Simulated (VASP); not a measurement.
# TiPd (Pmmm) in VASP: further runs, part 2 of 2

VASP 6.6.1. The steps go on from the part before.

## 5. Single point, PBEsol (strain +0.0625 x Voigt [1, -1, 0, 0, 0, 0])

The input, INCAR:

```
PREC = Accurate
ENCUT = 520
EDIFF = 1E-6
ISMEAR = 0
SIGMA = 0.15
LREAL = False
LASPH = True
NELM = 60
ALGO = Fast
ISIF = 2
LWAVE = False
LCHARG = True
GGA = PS
LELF = True
LVHAR = True
NBANDS = 18
```

The input, KPOINTS:

```
regular mesh
0
Gamma
  16 16 16
```

The input, POSCAR:

```
TiPd
1.0
    3.3787500000      0.0000000000      0.0000000000
    0.0000000000      2.9812500000      0.0000000000
    0.0000000000      0.0000000000      3.1800000000
Ti Pd
1 1
Direct
    0.5000000000      0.5000000000      0.5000000000
    0.0000000000      0.0000000000      0.0000000000
```

Potentials or basis: VASP PAW PBE potentials, release 64 (Ti_sv, Pd).

Launch:

```
cat potpaw_PBE.64/Ti_sv/POTCAR potpaw_PBE.64/Pd/POTCAR > POTCAR
mpirun -np 1 vasp_std > vasp.out
```

OUTCAR:

```text
PREC = Accurate
   ENCUT = 520
   EDIFF = 1E-6
   ISMEAR = 0
   LREAL = False
   LASPH = True
   NELM = 60
   ISIF = 2
   GGA = PS

 ion  position               nearest neighbor table
   1  0.500  0.500  0.500-   2 2.76   2 2.76   2 2.76   2 2.76   2 2.76   2 2.76   2 2.76   2 2.76

   2  0.000  0.000  0.000-   1 2.76   1 2.76   1 2.76   1 2.76   1 2.76   1 2.76   1 2.76   1 2.76

  LATTYP: Found a simple orthorhombic cell.
 ALAT       =     2.9812500000
 B/A-ratio  =     1.0666666667
 C/A-ratio  =     1.1333333333

  Lattice vectors:

 A1 = (   0.0000000000,   2.9812500000,   0.0000000000)
 A2 = (   0.0000000000,   0.0000000000,   3.1800000000)
 A3 = (   3.3787500000,   0.0000000000,   0.0000000000)

Analysis of symmetry for initial positions (statically):
=====================================================================
 Subroutine PRICEL returns:
 Original cell was already a primitive cell.

 Routine SETGRP: Setting up the symmetry group for a
 simple orthorhombic supercell.

 Subroutine GETGRP returns: Found  8 space group operations
 (whereof  8 operations were pure point group operations)
 out of a pool of  8 trial point group operations.
[... 162 lines left out ...]

  energy without entropy =      -15.23287111  energy(sigma->0) =      -15.25103251

 E-fermi :   9.5145     XC(G=0): -12.4645

 val. band max:        9.5136477168   @ k =   0.1875   0.2500   0.3750
 cond. band min:       9.5144741665   @ k =   0.1250   0.1250   0.2500
 fundamental gap:      0.0008264497
 Fermi energy:         9.5144708651

 k-point     1 :       0.0000    0.0000    0.0000
  band No.  band energies     occupation
      1     -47.7184      2.00000
      2     -24.0471      2.00000
      3     -23.9971      2.00000
      4     -23.8331      2.00000
      5       2.1971      2.00000
      6       4.3685      2.00000
[... 481 lines left out ...]
      5       3.8030      2.00000
      6       4.9815      2.00000
[... 10 lines left out ...]
     17      20.4594      0.00000
     18      20.9486      0.00000

 [... further k-points ...]

------------------------ aborting loop because EDIFF is reached ----------------------------------------

  FORCE on cell =-STRESS in cart. coord.  units (eV):
  Direction    XX          YY          ZZ          XY          YZ          ZX
  --------------------------------------------------------------------------------------
  -------------------------------------------------------------------------------------
  Total       -1.0706296     -1.8330026     -1.3510224      0.0000000     -0.0000000      0.0000000
  in kB      -53.5510804    -91.6836905    -67.5758548      0.0000000     -0.0000000      0.0000000
  external PRESSURE =     -70.9368752 kB  Pullay stress =       0.0000000 kB

 VOLUME and BASIS-vectors are now :
 -----------------------------------------------------------------------------
  energy-cutoff  :      520.00
  volume of cell :       32.03
      direct lattice vectors                 reciprocal lattice vectors
     3.378750000  0.000000000  0.000000000     0.295967444  0.000000000  0.000000000
     0.000000000  2.981250000  0.000000000     0.000000000  0.335429769  0.000000000
     0.000000000  0.000000000  3.180000000     0.000000000  0.000000000  0.314465409

 POSITION                                       TOTAL-FORCE (eV/Angst)
 -----------------------------------------------------------------------------------
      1.68938      1.49063      1.59000         0.000000      0.000000      0.000000
      0.00000      0.00000      0.00000         0.000000      0.000000      0.000000
 -----------------------------------------------------------------------------------
    total drift:                                0.000000      0.000000      0.000000

  FREE ENERGIE OF THE ION-ELECTRON SYSTEM (eV)
  ---------------------------------------------------
  free  energy   TOTEN  =       -15.2691939071 eV

  energy  without entropy=      -15.2328711077  energy(sigma->0) =      -15.25103251
```

OSZICAR:

```text
N       E                     dE             d eps       ncg     rms          rms(c)
DAV:   1     0.193353015365E+03    0.19335E+03   -0.11190E+04 26260   0.138E+03
DAV:   2    -0.325002607556E+01   -0.19660E+03   -0.19062E+03 27482   0.367E+02
DAV:   3    -0.169423612507E+02   -0.13692E+02   -0.13523E+02 40140   0.886E+01
[... 19 lines left out ...]
RMM:  23    -0.152691880058E+02   -0.27799E-05   -0.27351E-05 20949   0.130E-02    0.104E-03
RMM:  24    -0.152691904827E+02   -0.24769E-05   -0.25227E-05 19036   0.111E-02    0.145E-03
RMM:  25    -0.152691918906E+02   -0.14079E-05   -0.14196E-05 18079   0.971E-03    0.172E-03
RMM:  26    -0.152691931688E+02   -0.12782E-05   -0.13210E-05 17273   0.860E-03    0.165E-03
RMM:  27    -0.152691939071E+02   -0.73837E-06   -0.76804E-06 16408   0.787E-03
   1 F= -.15269194E+02 E0= -.15251033E+02  d E =-.363228E-01
```

stdout:

```text
POSCAR found type information on POSCAR TiPd
 POSCAR found :  2 types and       2 ions
 scaLAPACK will be used
 -----------------------------------------------------------------------------
|                                                                             |
|                                                                             |
[... 22 lines left out ...]
WARNING in EDDRMM: call to ZHEGV failed, returncode =   6  3     17
WARNING in EDDRMM: call to ZHEGV failed, returncode =   6  3     17
WARNING in EDDRMM: call to ZHEGV failed, returncode =   6  3     10
WARNING in EDDRMM: call to ZHEGV failed, returncode =   6  3      7
WARNING in EDDRMM: call to ZHEGV failed, returncode =   6  3     17
WARNING in EDDRMM: call to ZHEGV failed, returncode =   6  3      5
WARNING in EDDRMM: call to ZHEGV failed, returncode =   6  3     13
WARNING in EDDRMM: call to ZHEGV failed, returncode =   8  4      6
```

Run time: 8.7 min. Hardware: 1 thread of Intel Xeon 6975P-C (Granite Rapids), shared host; peak memory 0.52 GiB.

Results:

```
Free energy            : -15.2692 eV
Pressure               : -7.1 GPa
Band gap on the k mesh : zero (bands 11 and 12 overlap by 2.33 eV)
```

Caveat: the cell differs from its parent crystal (strain +0.0625 x Voigt [1, -1, 0, 0, 0, 0]); the cell stands under tension; the PAW data sets were made with another functional, which shifts forces and pressure a little.

## 6. Overview

```csv
cell,further INCAR settings,gap on the mesh (eV),pressure (GPa)
"a = 2.862, b = 3.498, c = 3.180 Å, 2 atoms",ALGO = Fast; EDIFF = 1e-07; NBANDS = 18,none,-6.8
"a = 3.458, b = 2.902, c = 3.180 Å, 2 atoms",ALGO = Fast; EDIFF = 1e-06; NBANDS = 18,none,-7.0
"a = 3.418, b = 2.942, c = 3.180 Å, 2 atoms",ALGO = Fast; EDIFF = 1e-06; NBANDS = 18,none,-7.1
"a = 3.379, b = 2.981, c = 3.180 Å, 2 atoms",ALGO = Fast; EDIFF = 1e-06; NBANDS = 18,none,-7.1
```

Alike in all rows: task single point; level PBEsol; potentials or basis VASP PAW PBE potentials, release 64 (Ti_sv, Pd); no spin polarisation; k mesh 16 × 16 × 16; cutoff (eV) 520; smearing gaussian 0.15 eV.

Caveats: the cell stands under tension; the PAW data sets were made with another functional, which shifts forces and pressure a little.

Absolute energies hang on the potentials; compare differences alone.
